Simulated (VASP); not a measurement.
# Mg3Zr (Pm-3m) in VASP: a series of runs

Mg3Zr is run at these levels: slater exchange, pbesol correlation; tasks: single point.

Everything below comes from runs of VASP 6.6.1. Logs are shortened: lines on timing, memory, paths and dates and some standing lists are left out, and cuts for length are marked.

## (1) The cell of the first run

The structure is cubic, space group Pm-3m (No. 221). Conventional cell: a = 4.257 Å, b = 4.257 Å, c = 4.257 Å, α = 90.00°, β = 90.00°, γ = 90.00°. Within 4.0 Å of Mg (site symmetry 4/mmm) lie 8 Mg at 3.01 Å and 4 Zr at 3.01 Å. Within 4.0 Å of Zr (site symmetry m-3m) lie 12 Mg at 3.01 Å.

## (2) Single point, slater exchange, pbesol correlation

INCAR

```
SYSTEM = Mg3Zr
ALGO = Normal ; EDIFF = 1E-6
ENCUT = 600 ; GGA = LIBXC
GGA_COMPAT = .False. ; ISIF = 2
ISMEAR = -1 ; LASPH = .True.
LCHARG = .True. ; LELF = .True.
LIBXC1 = LDA_X ; LIBXC2 = GGA_C_PBE_SOL
LREAL = .False. ; LVHAR = .True.
LWAVE = .False. ; NBANDS = 17
NELM = 120 ; PREC = Accurate
SIGMA = 0.1
```

KPOINTS

```
k-points
0
Gamma
  5 5 5
  0 0 0
```

POSCAR

```
Mg3Zr
1.0
    4.2568938492      0.0000000000      0.0000000000
    0.0000000000      4.2568938492      0.0000000000
    0.0000000000      0.0000000000      4.2568938492
Mg Zr
3 1
Direct
    0.5000000000      0.5000000000      0.0000000000
    0.5000000000      0.0000000000      0.5000000000
    0.0000000000      0.5000000000      0.5000000000
    0.0000000000      0.0000000000      0.0000000000
```

Potentials or basis: VASP PAW PBE potentials, release 64 (Mg, Zr_sv).

Run with:

```console
cat potpaw_PBE.64/Mg/POTCAR potpaw_PBE.64/Zr_sv/POTCAR > POTCAR
mpirun -np 1 vasp_std > vasp.out
```

OUTCAR:

```text
SYSTEM = Mg3Zr
   EDIFF = 1E-6
   ENCUT = 600
   GGA = LIBXC
   ISIF = 2
   ISMEAR = -1
   LASPH = .True.
   LREAL = .False.
   NELM = 120
   PREC = Accurate

 ion  position               nearest neighbor table
   1  0.500  0.500  0.000-   2 3.01   3 3.01   4 3.01   2 3.01   3 3.01   2 3.01   4 3.01   2 3.01
                             3 3.01   4 3.01   3 3.01   4 3.01
   2  0.500  0.000  0.500-   1 3.01   3 3.01   4 3.01   1 3.01   4 3.01   1 3.01   3 3.01   1 3.01
                             3 3.01   4 3.01   4 3.01   3 3.01
   3  0.000  0.500  0.500-   1 3.01   2 3.01   4 3.01   1 3.01   4 3.01   2 3.01   4 3.01   4 3.01
                             1 3.01   2 3.01   1 3.01   2 3.01
   4  0.000  0.000  0.000-   1 3.01   2 3.01   3 3.01   2 3.01   3 3.01   1 3.01   3 3.01   3 3.01
                             1 3.01   2 3.01   2 3.01   1 3.01

  LATTYP: Found a simple cubic cell.
 ALAT       =     4.2568938492

  Lattice vectors:

 A1 = (   4.2568938492,   0.0000000000,   0.0000000000)
 A2 = (   0.0000000000,   4.2568938492,   0.0000000000)
 A3 = (   0.0000000000,   0.0000000000,   4.2568938492)

Analysis of symmetry for initial positions (statically):
=====================================================================
 Subroutine PRICEL returns:
 Original cell was already a primitive cell.

 Routine SETGRP: Setting up the symmetry group for a
 simple cubic supercell.

 Subroutine GETGRP returns: Found 48 space group operations
 (whereof 48 operations were pure point group operations)
 out of a pool of 48 trial point group operations.

The static configuration has the point symmetry O_h .

Analysis of symmetry for dynamics (positions and initial velocities):
=====================================================================
 Subroutine PRICEL returns:
 Original cell was already a primitive cell.

 Routine SETGRP: Setting up the symmetry group for a
 simple cubic supercell.

 Subroutine GETGRP returns: Found 48 space group operations
 (whereof 48 operations were pure point group operations)
 out of a pool of 48 trial point group operations.

The dynamic configuration has the point symmetry O_h .

 Subroutine INISYM returns: Found 48 space group operations
 (whereof 48 operations are pure point group operations),
 and found     1 'primitive' translations

----------------------------------------------------------------------------------------

                                     Primitive cell

  volume of cell :      77.1398

  direct lattice vectors                    reciprocal lattice vectors
     4.256893849  0.000000000  0.000000000     0.234913069  0.000000000  0.000000000
     0.000000000  4.256893849  0.000000000     0.000000000  0.234913069  0.000000000
     0.000000000  0.000000000  4.256893849     0.000000000  0.000000000  0.234913069

  length of vectors
     4.256893849  4.256893849  4.256893849     0.234913069  0.234913069  0.234913069

  position of ions in fractional coordinates (direct lattice)
     0.500000000  0.500000000  0.000000000
     0.500000000  0.000000000  0.500000000
     0.000000000  0.500000000  0.500000000
     0.000000000  0.000000000  0.000000000

  ion indices of the primitive-cell ions
   primitive index   ion index
                 1           1
                 2           2
                 3           3
                 4           4

----------------------------------------------------------------------------------------

 KPOINTS: k-points

Automatic generation of k-mesh.
 Grid dimensions read from file:
 generate k-points for:    5    5    5

 Generating k-lattice:

  Cartesian coordinates                     Fractional coordinates (reciprocal lattice)
     0.046982614  0.000000000  0.000000000     0.200000000  0.000000000  0.000000000
     0.000000000  0.046982614  0.000000000     0.000000000  0.200000000  0.000000000
     0.000000000  0.000000000  0.046982614     0.000000000  0.000000000  0.200000000

  Length of vectors
     0.046982614  0.046982614  0.046982614

  Shift w.r.t. Gamma in fractional coordinates (k-lattice)
     0.000000000  0.000000000  0.000000000

 Subroutine IBZKPT returns following result:
 ===========================================

 Found     10 irreducible k-points:

 Following reciprocal coordinates:
            Coordinates               Weight
  0.000000  0.000000  0.000000      1.000000
  0.200000  0.000000  0.000000      6.000000
  0.400000  0.000000  0.000000      6.000000
  0.200000  0.200000  0.000000     12.000000
  0.400000  0.200000  0.000000     24.000000
  0.400000  0.400000  0.000000     12.000000
  0.200000  0.200000  0.200000      8.000000
  0.400000  0.200000  0.200000     24.000000
  0.400000  0.400000  0.200000     24.000000
  0.400000  0.400000  0.400000      8.000000
   k-points           NKPTS =     10   k-points in BZ     NKDIM =     10   number of bands    NBANDS=     17
   number of dos      NEDOS =    301   number of ions     NIONS =      4
   total plane-waves  NPLWV =  46656
   dimension x,y,z NGX =    36 NGY =   36 NGZ =   36
   dimension x,y,z NGXF=    72 NGYF=   72 NGZF=   72
   ions per type =               3   1
   NGX,Y,Z   is equivalent  to a cutoff of  14.06, 14.06, 14.06 a.u.
   NGXF,Y,Z  is equivalent  to a cutoff of  28.12, 28.12, 28.12 a.u.
 SYSTEM =  Mg3Zr
   PREC   = accura    normal or accurate (medium, high low for compatibility)
   ISTART =      0    job   : 0-new  1-cont  2-samecut
   ICHARG =      2    charge: 1-file 2-atom 10-const
   ISPIN  =      1    spin polarized calculation?
   LNONCOLLINEAR =      F non collinear calculations
   LSORBIT =      F    spin-orbit coupling
   LASPH  =      T    aspherical Exc in radial PAW
   ENCUT  =  600.0 eV  44.10 Ry    6.64 a.u.   8.50  8.50  8.50*2*pi/ulx,y,z
   NELM   =    120;   NELMIN=  2; NELMDL= -5     # of ELM steps
   EDIFF  = 0.1E-05   stopping-criterion for ELM
   LREAL  =      F    real-space projection
   EDIFFG = 0.1E-04   stopping-criterion for IOM
   NSW    =      0    number of steps for IOM
   IBRION =     -1    ionic relax: 0-MD 1-quasi-New 2-CG
   NFREE  =      0    steps in history (QN), initial steepest desc. (CG)
   ISIF   =      2    stress and relaxation
   ISYM   =      2    0-nonsym 1-usesym 2-fastsym
   POTIM  = 0.5000    time-step for ionic-motion
   TEBEG  =    0.0;   TEEND  =   0.0 temperature during run
   PSTRESS=    0.0 pullay stress
   NELECT =      18.0000    total number of electrons
   NUPDOWN=      -1.0000    fix difference up-down
   EMIN   =  10.00;   EMAX   =-10.00  energy-range for DOS
   EFERMI =   0.00;   METHOD = LEGACY
   ISMEAR =    -1;   SIGMA  =   0.10  broadening in eV -4-tet -1-fermi 0-gaus
   EFERMI_NEDOS =   21; number of points for ismear=-14 and -15
   IALGO  =     38    algorithm
   IMIX   =      4    mixing-type and parameters
     AMIX     =   0.40;   BMIX     =  1.00
     AMIX_MAG =   1.60;   BMIX_MAG =  1.00
  volume/ion in A,a.u.               =      19.28       130.14
  Fermi-wavevector in a.u.,A,eV,Ry     =   1.007874  1.904605 13.820930  1.015810
  Thomas-Fermi vector in A             =   2.140706
   LORBIT       =      0    0 simple, 1 ext, 2 COOP (PROOUT), +10 PAW based schemes
   GGA     = LIBXC    functional components
   LHFCALC =     F    Hartree Fock is set to
   AEXX    =    0.0000 exact exchange contribution
   IVDW    =     0    specifies the selected vdW correction
   LEPSILON=     F    determine dielectric tensor
   LRPA    =     F    only Hartree local field effects (RPA)
 non-spin polarized calculation
  energy-cutoff  :      600.00
  volume of cell :       77.14
 maximum number of plane-waves:      2596
 NGX is ok and might be reduce to    36
   NGX = 17   NGY = 17   NGZ = 17

 number of electron      18.0000000 magnetization

 Free energy of the ion-electron system (eV)
  ---------------------------------------------------
  ext. energy  EPLUGINS =         0.00000000
  ---------------------------------------------------
  free energy    TOTEN  =       -17.74531620 eV

  energy without entropy =      -17.61923630  energy(sigma->0) =      -17.68227625

 E-fermi :   4.7036     XC(G=0): -10.1034

 val. band max:        4.6415339422   @ k =   0.4000   0.4000   0.2000
 cond. band min:       4.7793754680   @ k =   0.2000   0.2000   0.2000
 fundamental gap:      0.1378415258
 Fermi energy:         4.7035733816

 k-point     1 :       0.0000    0.0000    0.0000
  band No.  band energies     occupation
      1     -43.5828      2.00000
      2     -21.7090      2.00000
      3     -21.7090      2.00000
      4     -21.7090      2.00000
      5      -2.1607      2.00000
      6       3.3261      2.00000
[... 9 lines left out ...]
     16      12.4665      0.00000
     17      12.4666      0.00000

 k-point     2 :       0.2000    0.0000    0.0000
  band No.  band energies     occupation
      1     -43.5823      2.00000
      2     -21.7216      2.00000
      3     -21.7083      2.00000
      4     -21.7083      2.00000
      5      -1.7912      2.00000
      6       2.6178      2.00000
[... 9 lines left out ...]
     16      12.1611      0.00000
     17      12.1611      0.00000

 k-point     3 :       0.4000    0.0000    0.0000
  band No.  band energies     occupation
      1     -43.5817      2.00000
      2     -21.7418      2.00000
      3     -21.7071      2.00000
      4     -21.7071      2.00000
      5      -0.7356      2.00000
      6       0.8583      2.00000
[... 9 lines left out ...]
     16      10.8116      0.00000
     17      10.8116      0.00000

 k-point     4 :       0.2000    0.2000    0.0000
  band No.  band energies     occupation
      1     -43.5819      2.00000
      2     -21.7211      2.00000
      3     -21.7200      2.00000
      4     -21.7076      2.00000
      5      -1.4319      2.00000
      6       2.8170      2.00000
[... 9 lines left out ...]
     16      11.5219      0.00000
     17      12.0957      0.00000
[... 63 lines left out ...]
      1     -43.5809      2.00000
      2     -21.7388      2.00000
      3     -21.7184      2.00000
      4     -21.7173      2.00000
      5      -0.1048      2.00000
      6       1.4255      2.00000
[... 9 lines left out ...]
     16      10.4015      0.00000
     17      12.1864      0.00000

 k-point     9 :       0.4000    0.4000    0.2000
  band No.  band energies     occupation
      1     -43.5803      2.00000
      2     -21.7366      2.00000
      3     -21.7362      2.00000
      4     -21.7162      2.00000
      5       0.6923      2.00000
      6       2.0198      2.00000
[... 9 lines left out ...]
     16      10.5530      0.00000
     17      10.9210      0.00000

 k-point    10 :       0.4000    0.4000    0.4000
  band No.  band energies     occupation
      1     -43.5797      2.00000
      2     -21.7344      2.00000
      3     -21.7338      2.00000
      4     -21.7338      2.00000
      5       1.4246      2.00000
      6       2.4929      2.00000
[... 9 lines left out ...]
     16      10.1652      0.00000
     17      10.3413      0.00000

------------------------ aborting loop because EDIFF is reached ----------------------------------------

  FORCE on cell =-STRESS in cart. coord.  units (eV):
  Direction    XX          YY          ZZ          XY          YZ          ZX
  --------------------------------------------------------------------------------------
  -------------------------------------------------------------------------------------
  Total        1.6798668      1.6798668      1.6798668      0.0000000      0.0000000     -0.0000000
  in kB       34.8904813     34.8904813     34.8904813      0.0000000      0.0000000     -0.0000000
  external PRESSURE =      34.8904813 kB  Pullay stress =       0.0000000 kB

 VOLUME and BASIS-vectors are now :
 -----------------------------------------------------------------------------
  energy-cutoff  :      600.00
  volume of cell :       77.14
      direct lattice vectors                 reciprocal lattice vectors
     4.256893849  0.000000000  0.000000000     0.234913069  0.000000000  0.000000000
     0.000000000  4.256893849  0.000000000     0.000000000  0.234913069  0.000000000
     0.000000000  0.000000000  4.256893849     0.000000000  0.000000000  0.234913069

 POSITION                                       TOTAL-FORCE (eV/Angst)
 -----------------------------------------------------------------------------------
      2.12845      2.12845      0.00000         0.000000      0.000000      0.000000
      2.12845      0.00000      2.12845         0.000000      0.000000      0.000000
      0.00000      2.12845      2.12845         0.000000      0.000000      0.000000
      0.00000      0.00000      0.00000         0.000000      0.000000      0.000000
 -----------------------------------------------------------------------------------
    total drift:                                0.000000     -0.000000     -0.000000

  FREE ENERGIE OF THE ION-ELECTRON SYSTEM (eV)
  ---------------------------------------------------
  free  energy   TOTEN  =       -17.7453161954 eV

  energy  without entropy=      -17.6192363030  energy(sigma->0) =      -17.68227625
```

It took 35 s on 1 thread of Intel Xeon Platinum 8259CL at 2.50GHz (Skylake/Cascade Lake), shared host; peak memory 0.21 GiB.

Results:

```yaml
Free_energy: -17.7453 eV
Pressure: 3.5 GPa
Band_gap_on_the_k_mesh: zero (bands 9 and 10 overlap by 1.42 eV)
```

Levels at points of the mesh, in eV from the Fermi level:
| k point | band 4 | band 5 | band 6 | band 7 | band 8 | band 9 | band 10 | band 11 | band 12 | band 13 |
| --- | --- | --- | --- | --- | --- | --- | --- | --- | --- | --- |
| (0.00, 0.00, 0.00) | -26.41 | -6.86 | -1.38 | -1.38 | 0.98 | 0.98 | 0.98 | 1.20 | 1.20 | 1.20 |

Caveat: the cell stands under pressure; the PAW data sets were made with another functional, which shifts forces and pressure a little.

## (3) Single point, slater exchange, pbesol correlation

This run uses another cell than the first one, of 20.16 Å³/atom.

INCAR

```
PREC = Accurate
ENCUT = 600
EDIFF = 1E-6
ISMEAR = -1
SIGMA = 0.1
LREAL = F
LASPH = T
NELM = 120
ALGO = Normal
ISIF = 2
LWAVE = F
LCHARG = F
GGA = LIBXC
LIBXC1 = LDA_X
LIBXC2 = GGA_C_PBE_SOL
NBANDS = 17
GGA_COMPAT = F
```

KPOINTS

```
regular mesh
0
Gamma
  5 5 5
```

POSCAR

```
Mg3Zr
1.0
    4.3204389468      0.0000000000      0.0000000000
    0.0000000000      4.3204389468      0.0000000000
    0.0000000000      0.0000000000      4.3204389468
Mg Zr
3 1
Direct
    0.5000000000      0.5000000000      0.0000000000
    0.5000000000      0.0000000000      0.5000000000
    0.0000000000      0.5000000000      0.5000000000
    0.0000000000      0.0000000000      0.0000000000
```

Potentials or basis: VASP PAW PBE potentials, release 64 (Mg, Zr_sv).

Run with:

```console
cat potpaw_PBE.64/Mg/POTCAR potpaw_PBE.64/Zr_sv/POTCAR > POTCAR
mpirun -np 1 vasp_std > vasp.out
```

It took 29 s on 1 thread of Intel Xeon Platinum 8259CL at 2.50GHz (Skylake/Cascade Lake), shared host; peak memory 0.21 GiB.

Results (log left out):

| Property | Result |
| --- | --- |
| Free energy | -17.7855 eV |
| Pressure | 0.2 GPa |
| Band gap on the k mesh | zero (bands 9 and 10 overlap by 1.38 eV) |

Levels at points of the mesh, in eV from the Fermi level:
| k point | band 5 | band 6 | band 7 | band 8 | band 9 | band 10 | band 11 | band 12 |
| --- | --- | --- | --- | --- | --- | --- | --- | --- |
| (0.00, 0.00, 0.00) | -6.71 | -1.31 | -1.31 | 0.91 | 0.91 | 0.91 | 1.16 | 1.16 |

Caveat: the PAW data sets were made with another functional, which shifts forces and pressure a little.

The gap in the log of VASP goes by the Fermi energy; the results here count the filled bands.